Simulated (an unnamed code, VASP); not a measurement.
**Cross-check of PbS (Galena) between VASP and the unnamed code**

One calculation is typed for both programs; each brings its own data sets. How far apart do they land? The cell is taken from a series of runs on this material, whose earlier steps may have relaxed, scaled, displaced or heated it; both programs get it as it stands.

Method: plane waves, with VASP 6.6.1 beside it; LDA, in the unnamed code.

## Step 1: The starting structure

It takes space group R-3m (No. 166, trigonal). The conventional cell has a = 4.175 Å, b = 4.175 Å, c = 10.009 Å, α = 90.00°, β = 90.00°, γ = 120.00°. Nearest to S lie 6 Pb at 2.93 Å. Pb has 6 S at 2.93 Å nearest. Farther neighbours and most contacts between anions are not listed.

Coordinates:

```xyz
2
Lattice="-0.0421 2.9103 2.9103 2.9103 -0.0421 2.9103 2.9103 2.9103 -0.0421" Properties=species:S:1:pos:R:3 pbc="T T T"
S     2.8892    2.8892    2.8892
Pb    0.0000    0.0000    0.0000
```

## Step 2: VASP: zone-centre phonons, LDA

Second derivatives magnify differences that forces hide, and they need a tight electronic threshold.

Lines of VASP's logs that name or quote its potential files are left out.

The input, INCAR:

```
SYSTEM = PbS
PREC = Accurate
ENCUT = 500
EDIFF = 1E-08
NELM = 120
ISMEAR = 0
SIGMA = 0.01
LREAL = .FALSE.
ALGO = Normal
GGA = PW92
NBANDS = 16
LORBIT = 11
LWAVE = .FALSE.
LCHARG = .FALSE.
ISIF = 2
IBRION = 8
LASPH = .TRUE.
GGA_COMPAT = .FALSE.
KPAR = 2
```

The input, POSCAR:

```
PbS
1.0
   -0.0420999308      2.9102780139      2.9102780139
    2.9102780139     -0.0420999308      2.9102780139
    2.9102780139      2.9102780139     -0.0420999308
S Pb
1 1
Direct
    0.5000000000      0.5000000000      0.5000000000
    0.0000000000      0.0000000000      0.0000000000
```

The input, KPOINTS:

```
Automatic mesh
0
Gamma
12 12 12
0 0 0
```

The projector-augmented-wave data sets are S and Pb_d (LDA family, release 64).

Command:

```console
$ mpirun -np 2 vasp_std
```

Numbers of over 12 decimals in the logs are rounded to 6 here.

The program printed:

```text
[banner, memory and clock lines left out]
running    2 mpi-ranks, on    1 nodes
 distrk:  each k-point on    1 cores,    2 groups
 distr:  one band on    1 cores,    1 groups

 POSCAR found type information on POSCAR S Pb
 POSCAR found :  2 types and       2 ions
|                                                                             |
|               ----> ADVICE to this user running VASP <----                  |
|                                                                             |
|     You enforced a specific xc type in the INCAR file but a different       |
|     [... a line on the potential file left out ...]
|     I HOPE YOU KNOW WHAT YOU ARE DOING!                                     |
|                                                                             |

 LDA part: xc-table for (Slater(with rela. corr.)+PW92), standard interpolation
 POSCAR, INCAR and KPOINTS ok, starting setup
 FFT: planning ... GRIDC
 FFT: planning ... GRID_SOFT
 FFT: planning ... GRID
 WAVECAR not read
 entering main loop
       N       E                     dE             d eps       ncg     rms          rms(c)
DAV:   1     0.152966126634E+03    0.15297E+03   -0.95764E+03  6072   0.128E+03
DAV:   2     0.462586595693E+00   -0.15250E+03   -0.14777E+03  6592   0.326E+02
DAV:   3    -0.101817481789E+02   -0.10644E+02   -0.10550E+02  7976   0.889E+01
DAV:   4    -0.104156785254E+02   -0.23393E+00   -0.23386E+00  7624   0.154E+01
DAV:   5    -0.104252092633E+02   -0.95307E-02   -0.95304E-02  8952   0.280E+00    0.474E+00
DAV:   6    -0.100022231220E+02    0.42299E+00   -0.12848E+00  9704   0.823E+00    0.336E+00
DAV:   7    -0.999425328011E+01    0.79698E-02   -0.10387E-01  7824   0.173E+00    0.178E+00
DAV:   8    -0.999086939239E+01    0.33839E-02   -0.10009E-02  8144   0.108E+00    0.119E-01
DAV:   9    -0.999059157020E+01    0.27782E-03   -0.17304E-03  9768   0.350E-01    0.779E-02
DAV:  10    -0.999061734331E+01   -0.25773E-04   -0.11936E-04  7136   0.845E-02    0.403E-02
DAV:  11    -0.999061200391E+01    0.53394E-05   -0.22468E-05  8560   0.565E-02    0.139E-02
DAV:  12    -0.999061199324E+01    0.10670E-07   -0.96098E-07  8376   0.116E-02    0.187E-03
DAV:  13    -0.999061198923E+01    0.40154E-08   -0.10466E-07  8272   0.253E-03    0.157E-03
DAV:  14    -0.999061199027E+01   -0.10450E-08   -0.78772E-09  5432   0.124E-03
   1 F= -.99906120E+01 E0= -.99906075E+01  d E =-.892722E-05
 Linear response reoptimize wavefunctions to high precision
DAV:   1    -0.999061199041E+01   -0.14120E-09   -0.12338E-09  6336   0.354E-04
DAV:   2    -0.999061199042E+01   -0.11369E-10   -0.23526E-10  4760   0.164E-04
 Linear response DOF=           2
 Linear response progress:
  Degree of freedom:   1/  2
       N       E                     dE             d eps       ncg     rms          rms(c)
RMM:   1    -0.109747253539E+00   -0.10975E+00   -0.36425E-03 32684   0.163E+00
RMM:   2    -0.105409716686E+00    0.43375E-02   -0.24471E-03 26978   0.488E-01    0.130E-01
RMM:   3    -0.106073259980E+00   -0.66354E-03   -0.77786E-04 28068   0.213E-01    0.357E-02
RMM:   4    -0.106465893645E+00   -0.39263E-03   -0.13030E-04 26930   0.825E-02    0.134E-02
RMM:   5    -0.106553380145E+00   -0.87486E-04   -0.20561E-05 28869   0.339E-02    0.106E-02
RMM:   6    -0.106541743853E+00    0.11636E-04   -0.27589E-06 28838   0.111E-02    0.298E-03
RMM:   7    -0.106552916167E+00   -0.11172E-04   -0.26714E-07 27744   0.391E-03    0.137E-03
RMM:   8    -0.106550589937E+00    0.23262E-05   -0.37542E-08 28732   0.142E-03    0.522E-04
RMM:   9    -0.106550219577E+00    0.37036E-06   -0.53873E-09 29685   0.651E-04    0.102E-04
RMM:  10    -0.106550285949E+00   -0.66372E-07    0.17350E-09 29771   0.271E-04    0.182E-05
RMM:  11    -0.106550210678E+00    0.75271E-07    0.14054E-09 30278   0.127E-04    0.298E-06
RMM:  12    -0.106550195570E+00    0.15108E-07   -0.92330E-10 30570   0.698E-05    0.165E-06
RMM:  13    -0.106550194269E+00    0.13014E-08    0.12138E-09 26407   0.498E-05    0.792E-07
 first order change of Fermi-energy   0.13485E-02
 force on displaced ion       1 direction 1 :  -0.481  -0.097  -0.097
 Linear response progress:
  Degree of freedom:   2/  2
       N       E                     dE             d eps       ncg     rms          rms(c)
RMM:   1    -0.332057064259E+00   -0.33206E+00   -0.21797E-01 21073   0.514E+00
RMM:   2    -0.333736387515E+00   -0.16793E-02   -0.10306E-02 24415   0.976E-01    0.583E-02
RMM:   3    -0.333637268184E+00    0.99119E-04   -0.11263E-03 27814   0.263E-01    0.336E-02
RMM:   4    -0.333202477263E+00    0.43479E-03   -0.10104E-04 27093   0.900E-02    0.467E-03
RMM:   5    -0.333242881167E+00   -0.40404E-04   -0.15397E-05 27826   0.317E-02    0.316E-03
RMM:   6    -0.333257028197E+00   -0.14147E-04   -0.27850E-06 27841   0.134E-02    0.770E-04
RMM:   7    -0.333254726233E+00    0.23020E-05   -0.44116E-07 28094   0.474E-03    0.588E-04
RMM:   8    -0.333256942036E+00   -0.22158E-05   -0.99554E-08 27530   0.187E-03    0.839E-05
RMM:   9    -0.333255980487E+00    0.96155E-06   -0.28835E-08 28005   0.776E-04    0.265E-05
RMM:  10    -0.333255759126E+00    0.22136E-06   -0.17245E-08 28628   0.362E-04    0.178E-05
RMM:  11    -0.333255790140E+00   -0.31014E-07   -0.67321E-09 28948   0.209E-04    0.365E-06
RMM:  12    -0.333255772470E+00    0.17670E-07   -0.73944E-09 29473   0.144E-04    0.208E-06
RMM:  13    -0.333255747227E+00    0.25243E-07   -0.43452E-09 29822   0.114E-04    0.396E-07
RMM:  14    -0.333255748020E+00   -0.79251E-09   -0.88457E-09 29160   0.970E-05    0.373E-07
 first order change of Fermi-energy  -0.27275E-03
 force on displaced ion       2 direction 1 :  -0.487  -0.090  -0.090
 Linear response finished
```

OUTCAR, selected parts (step 2):

```text
ion  position               nearest neighbor table
   1  0.500  0.500  0.500-   2 2.93   2 2.93   2 2.93   2 2.93   2 2.93   2 2.93
   2  0.000  0.000  0.000-   1 2.93   1 2.93   1 2.93   1 2.93   1 2.93   1 2.93

  LATTYP: Found a trigonal (rhomboedric) cell.
 ALAT       =     4.1159699514
 COS(alpha) =     0.4854832549

 Subroutine GETGRP returns: Found 12 space group operations
 (whereof 12 operations were pure point group operations)

The static configuration has the point symmetry D_3d.

 Found    189 irreducible k-points:

   k-points           NKPTS =    189   k-points in BZ     NKDIM =    189   number of bands    NBANDS=     16

   dimension x,y,z NGX =    30 NGY =   30 NGZ =   30
   dimension x,y,z NGXF=    60 NGYF=   60 NGZF=   60

   ENCUT  =  500.0 eV  36.75 Ry    6.06 a.u.   7.50  7.50  7.50*2*pi/ulx,y,z

   NELECT =      20.0000    total number of electrons

 k-points in reciprocal lattice and weights: Automatic mesh
   0.00000000  0.00000000  0.00000000       0.001
   0.08333333  0.00000000 -0.00000000       0.003
   0.16666667  0.00000000  0.00000000       0.003
   0.25000000  0.00000000  0.00000000       0.003
   0.33333333  0.00000000  0.00000000       0.003
   0.41666667  0.00000000 -0.00000000       0.003
   0.50000000  0.00000000  0.00000000       0.002
   0.08333333  0.08333333  0.00000000       0.003
   0.16666667  0.08333333 -0.00000000       0.007
[...]
-0.41666667  0.50000000  0.41666667       0.003
   0.50000000  0.50000000  0.50000000       0.001

 average (electrostatic) potential at core
       1 -85.7549       2 -91.2500

  Total       -0.1605786     -0.1605786     -0.1605786      0.0868068      0.0868068      0.0868068
  in kB       -5.1079011     -5.1079011     -5.1079011      2.7612689      2.7612689      2.7612689
  external PRESSURE =      -5.1079011 kB  Pullay stress =       0.0000000 kB

  energy-cutoff  :      500.00
  volume of cell :       50.37
      direct lattice vectors                 reciprocal lattice vectors
    -0.042099931  2.910278014  2.910278014    -0.168121146  0.170588876  0.170588876
     2.910278014 -0.042099931  2.910278014     0.170588876 -0.168121146  0.170588876
     2.910278014  2.910278014 -0.042099931     0.170588876  0.170588876 -0.168121146

 POSITION                                       TOTAL-FORCE (eV/Angst)
 -----------------------------------------------------------------------------------
      2.88923      2.88923      2.88923         0.000000      0.000000      0.000000
      0.00000      0.00000      0.00000         0.000000     -0.000000     -0.000000
 -----------------------------------------------------------------------------------
    total drift:                               -0.000000      0.000000      0.000000

 Eigenvectors and eigenvalues of the dynamical matrix
 ----------------------------------------------------

   1 f  =    2.436126 THz    15.306633 2PiTHz   81.260428 cm-1    10.075004 meV
             X         Y         Z           dx          dy          dz
      2.889228  2.889228  2.889228     0.537653    0.537653    0.537653
      0.000000  0.000000  0.000000    -0.210388   -0.210388   -0.210388

   2 f  =    1.843275 THz    11.581636 2PiTHz   61.485025 cm-1     7.623168 meV
             X         Y         Z           dx          dy          dz
      2.889228  2.889228  2.889228    -0.481332   -0.266658    0.747991
      0.000000  0.000000  0.000000     0.192364    0.106570   -0.298933

   3 f  =    1.843275 THz    11.581636 2PiTHz   61.485025 cm-1     7.623168 meV
             X         Y         Z           dx          dy          dz
      2.889228  2.889228  2.889228    -0.585808    0.709750   -0.123942
      0.000000  0.000000  0.000000     0.234117   -0.283651    0.049533

   4 f/i=    0.004404 THz     0.027669 2PiTHz    0.146889 cm-1     0.018212 meV
             X         Y         Z           dx          dy          dz
      2.889228  2.889228  2.889228    -0.210388   -0.210388   -0.210388
      0.000000  0.000000  0.000000    -0.537653   -0.537653   -0.537653

   5 f/i=    0.009963 THz     0.062598 2PiTHz    0.332325 cm-1     0.041203 meV
             X         Y         Z           dx          dy          dz
      2.889228  2.889228  2.889228     0.157837    0.145083   -0.302920
      0.000000  0.000000  0.000000     0.394939    0.363027   -0.757966

   6 f/i=    0.009963 THz     0.062598 2PiTHz    0.332325 cm-1     0.041203 meV
             X         Y         Z           dx          dy          dz
      2.889228  2.889228  2.889228    -0.258655    0.266018   -0.007363
      0.000000  0.000000  0.000000    -0.647205    0.665630   -0.018425

 ELASTIC MODULI CONTR FROM IONIC RELAXATION (kBar)
 Direction    XX          YY          ZZ          XY          YZ          ZX
 --------------------------------------------------------------------------------
 XX           0.0000      0.0000      0.0000      0.0000      0.0000      0.0000
 YY           0.0000      0.0000      0.0000      0.0000      0.0000      0.0000
 ZZ           0.0000      0.0000      0.0000      0.0000      0.0000      0.0000
 XY           0.0000      0.0000      0.0000      0.0000      0.0000      0.0000
 YZ           0.0000      0.0000      0.0000      0.0000      0.0000      0.0000
 ZX           0.0000      0.0000      0.0000      0.0000      0.0000      0.0000
 --------------------------------------------------------------------------------
```

## Step 3: unnamed code: zone-centre phonons, LDA

The unnamed code runs on its PAW soft_1 files.

The same cell, functional (in two slightly different forms), mesh and smearing now go to the unnamed code, which takes its cutoff from its data sets.

The input, input.yaml:

```yaml
crystal:
  lattice:
    - [-0.0420999308, 2.9102780139, 2.9102780139]
    - [2.9102780139, -0.0420999308, 2.9102780139]
    - [2.9102780139, 2.9102780139, -0.0420999308]
  atoms:
    - { symbol: S, position: [0.5, 0.5, 0.5] }
    - { symbol: Pb, position: [0.0, 0.0, 0.0] }
kpoints:
  mp_grid: { grid: [12, 12, 12] }
hamiltonian:
  xc: lda
  pseudopotentials: { kind: paw, paw: { folder: soft_1 }, xc_functional: pbe }
scf:
  occupations: { method: gaussian, width: 0.01 }
output:
  eigenvalues: true
phonons:
  method: dfpt
```

Command:

```console
$ dft run input.yaml --threads 4 --pin off --max-ram 10240MiB --backend cpu --events-out ev --progress --plain --runs-dir out
```

The program printed:

```text
Engine: dft, x86_64-unknown-linux-gnu
Pseudopotentials: kind: paw
Pseudopotential: S, paw, valence charge 6, recommended cutoff 420 eV (normal), soft_1/S.paw
Pseudopotential: Pb, paw, valence charge 14, recommended cutoff 420 eV (normal), soft_1/Pb.paw
Functional definition: SPW92
  exchange = slater_x
  correlation = pw_c
Crystal: 2 atoms, lattice volume = 50.368 Å³
Basis set: ecut = 420 eV, 959 PW (Γ), exchange–correlation on 60×60×60 points (8 copies of the dense FFT grid, shifted against one another)
Bands: 14, of which v1, the nominal top of the filled ones, is band 10 counted from 1 (9 counted from 0)
Symmetry: 12 space group operations
k-points: 476 of 1728 (irreducible under 2 space group operations, time reversal used)
Non-local potential: S, projectors of the file, l = 0: 2, l = 1: 2, l = 2: 1
Non-local potential: Pb, projectors of the file, l = 0: 2, l = 1: 2, l = 2: 2, l = 3: 1
PAW form: soft (Blöchl's): semilocal exchange-correlation on the pseudo side does not see the compensation charge
PAW frozen core: S, regenerated for the run's functional, and the local potential with it (the file was generated under x = pbe(κ = 0.804, μ = 0.219515), c = pbe(β = 0.066725))
PAW frozen core: Pb, regenerated for the run's functional, and the local potential with it (the file was generated under x = pbe(κ = 0.804, μ = 0.219515), c = pbe(β = 0.066725))
PAW one-centre angular grid: S, 110 points (default); XC on 64 Gauss nodes
PAW one-centre angular grid: Pb, 590 points (default); XC on 64 Gauss nodes
Initial density: superposition of atomic densities (chi_scale 0.1, normalization cell, long waves kept (reshape's long-wave potential 0.00 eV rms))
Initial wavefunctions: pseudopotential atomic-orbital guess
Functional: x = slater, c = lda
SCF iter   1: F=—  HF=-12474.979515 eV  |F-HF|=—  |Δ(HF+E_count)|=         —  Δρ=2.79e-2  dr2=8.42e-1  ethr=3.10e-3  ⟨swp⟩=7.2  Hψ=44677  notcnv=0
preconditioner: auto → none  [insulator: Δε(μ)=0.348 eV  Ē_g=15.313 eV  σ=0.010 eV  W_gap=1.00  n_scr=14 (ndim 8)  ℏωp=23.4 eV  f_vac=0.000  D(μ)=0.00/eV (n_scr^D=0)  ε∞_Penn≈3.3]
SCF iter   2: F=—  HF=-12474.773687 eV  |F-HF|=—  |Δ(HF+E_count)|=   2.06e-1  Δρ=1.15e-2  dr2=1.25e-1  ethr=3.10e-3  ⟨swp⟩=2.1  Hψ=12284  notcnv=0
SCF iter   3: F=—  HF=-12474.740145 eV  |F-HF|=—  |Δ(HF+E_count)|=   3.35e-2  Δρ=1.69e-3  dr2=1.05e-3  ethr=6.25e-4  ⟨swp⟩=2.7  Hψ=10123  notcnv=0
SCF iter   4: F=—  HF=-12474.740009 eV  |F-HF|=—  |Δ(HF+E_count)|=   1.36e-4  Δρ=4.24e-4  dr2=5.25e-5  ethr=5.26e-6  ⟨swp⟩=2.8  Hψ=16966  notcnv=0
SCF iter   5: F=—  HF=-12474.739993 eV  |F-HF|=—  |Δ(HF+E_count)|=   1.53e-5  Δρ=9.49e-5  dr2=1.28e-6  ethr=2.63e-7  ⟨swp⟩=2.1  Hψ=11029  notcnv=0
SCF iter   6: F=—  HF=-12474.739994 eV  |F-HF|=—  |Δ(HF+E_count)|=   2.94e-7  Δρ=6.75e-6  dr2=3.73e-8  ethr=6.42e-9  ⟨swp⟩=2.1  Hψ=8682  notcnv=0
SCF iter   7: F=—  HF=-12474.739994 eV  |F-HF|=—  |Δ(HF+E_count)|=   1.80e-8  Δρ=8.15e-7  dr2=1.73e-10  ethr=1.86e-10  ⟨swp⟩=2.1  Hψ=11418  notcnv=0
SCF iter   8: F=-12474.739994 eV  HF=-12474.739994 eV  |F-HF|=0.00e0  |Δ(HF+E_count)|=  5.28e-11  Δρ=1.16e-7  dr2=6.72e-12  ethr=1.00e-12  ⟨swp⟩=7.7  Hψ=36325  notcnv=0
SCF 1 converged in 8 iterations: F = -12474.739994 eV  dr2 = 6.72e-12
  greatest PAW one-centre occupation: 0.982 electrons in one spin orbital (limit 2), on the Pb atom at site 1 (counted from 0), in its partial waves of l = 2
DFPT response loops at Γ: preconditioner auto → Kerker (q_TF=auto, 2.339 Å⁻¹) (partly filled bands, converged f_vac=0.000); β = 1.00, the filter's whole step (`scf.mixing.beta` (0.50) is not read by the response loops under this deck's `scf.mixing.preconditioner`; to damp them name `kerker` or `kerker_dos`, under which they read `scf.mixing.beta`, and type it under 1.00, their step now; both keys bind the ground state too); Broyden in place of MSR1
SCF converged after 8 iterations
Free energy (F): -12474.739994 eV
Harris-Foulkes:  -12474.739994 eV  (|F-HF|=0.00e0)
Internal energy: -12474.739985 eV  (E = F + TS)
E sigma→0 (E₀):  -12474.739989 eV
Entropy (-TS):   -0.000009 eV (-0.004 meV/atom)
Fermi energy:    8.868623 eV
--- Per-component energies (eV) ---
  E_band       = -49.371119
  E_kinetic    = 398.443074
  E_local      = -1167.240709  (includes V_loc(G=0)·N_el)
  E_nonlocal   = 344.904613
  E_hartree    = 437.644332
  E_xc         = -293.627620
  E_vxc        = -222.971783  (∫ρ·V_xc dr)
  E_paw        = -10663.712651  (= ΣΔE_a)
  E_vpaw       = -277.795035  (= ΣTr[D̂ρ^β])
  E_aug_tail   = -0.000006  (compensation charges beyond the density's cutoff)
  E_ewald      = -1531.226592
  E_core_change = 0.075574  (= ΣΔE_core)
  E_smearing   = -0.000009  (= −TS)
  E_closure    = 0.000000  (closes the sum)
  Σ components = -12474.739994   (vs F -12474.739994, Δ=0.00e0)
--- Band table (eV; the first three rows and the last of 476) ---
  k-point 0: bands = [... 6 lower, 2.7404, 6.4398, 6.4398, 6.6041, 13.9848, 13.9989, 13.9989, 15.2679]
  k-point 1: bands = [... 6 lower, 2.4966, 6.4628, 6.5780, 6.6718, 13.2756, 13.5646, 13.5743, 15.3363]
  k-point 2: bands = [... 6 lower, 1.8974, 6.5307, 6.6582, 7.0793, 12.1144, 12.7318, 12.7662, 15.3191]
  k-point 475: bands = [... 6 lower, -0.2791, 6.8765, 6.8765, 8.7427, 8.8274, 10.4466, 10.4466, 17.3766]
--- Phonons (Γ-DFPT): 2 representative perturbations + reference, on 476 of 1728 k-points (Σ response iterations 6) ---
  k mesh reduced under 2 symmetry operations, with k and −k counted as one. Each operation leaves every solved perturbation unchanged. A smaller set is not used because it would not reduce the number of displacements times k-points to solve
  ASR residual: 1.583e-4 → 0.000e0 eV/Å²; symmetrization residual: 7.766e-6 eV/Å²
  ASR residual per site (eV/Å²): 2.71e-5 1.58e-4
  Γ frequencies (cm⁻¹): 0.00 0.00 0.00 62.44 62.44 80.81
  non-analytic LO–TO correction: not included (Born effective charges unavailable; polar crystals: no LO–TO splitting at Γ)
```

The job ended after 49 s (4 threads of Intel Xeon at 2.50GHz (Skylake/Cascade Lake), shared host; peak memory 1.1 GiB).

## Step 4: Side by side

Known differences besides the potentials themselves: the cutoff is 420 eV in the unnamed code and 500 eV in VASP; VASP's log shows a relativistic correction to its local exchange, the unnamed code's none. Total energies have different zeros and are not compared.

Both answers:

| quantity | unnamed code | VASP | difference |
| --- | --- | --- | --- |
| optical mode 1 to 2 (cm⁻¹) | 62.4 | 61.5 | +1.55 % |
| optical mode 3 (cm⁻¹) | 80.8 | 81.3 | -0.55 % |

Modes are paired by rising frequency, not by their patterns, so a pair may set unlike modes beside each other; they are those without the splitting of longitudinal modes.

## Step 5: What came out

```
r.m.s. difference of the optical zone-centre modes, each program's sorted by frequency (zone-centre phonons, LDA) : 0.82 cm⁻¹
difference in optical mode 1 to 2 (zone-centre phonons, LDA)                                                      : +1.6 %
```

In words: The r.m.s. difference of the optical zone-centre modes, each program's sorted by frequency is 0.82 cm⁻¹ (zone-centre phonons, LDA). Among the rows given in per cent, the largest difference of the zone-centre phonons, LDA pair is in optical mode 1 to 2, +1.6 %. Such differences can come from data sets, numerical settings and the points named under the comparisons, not from the functional's error against experiment.

[Lines on the potential files, build, host, timing and source positions are cut from VASP's logs without a mark.]

[Logs are printed without paths, hosts, clocks, repeated set-up lines and the standing remarks that a program may print on its own settings, such as how far it seeks lower states.]

[Hosts, paths, dates, database ids (printed as entryN), source tags and the programs' standing remarks are cut or masked in the printed files.]

[VASP runs that did not converge can be left out without a line of their own.]
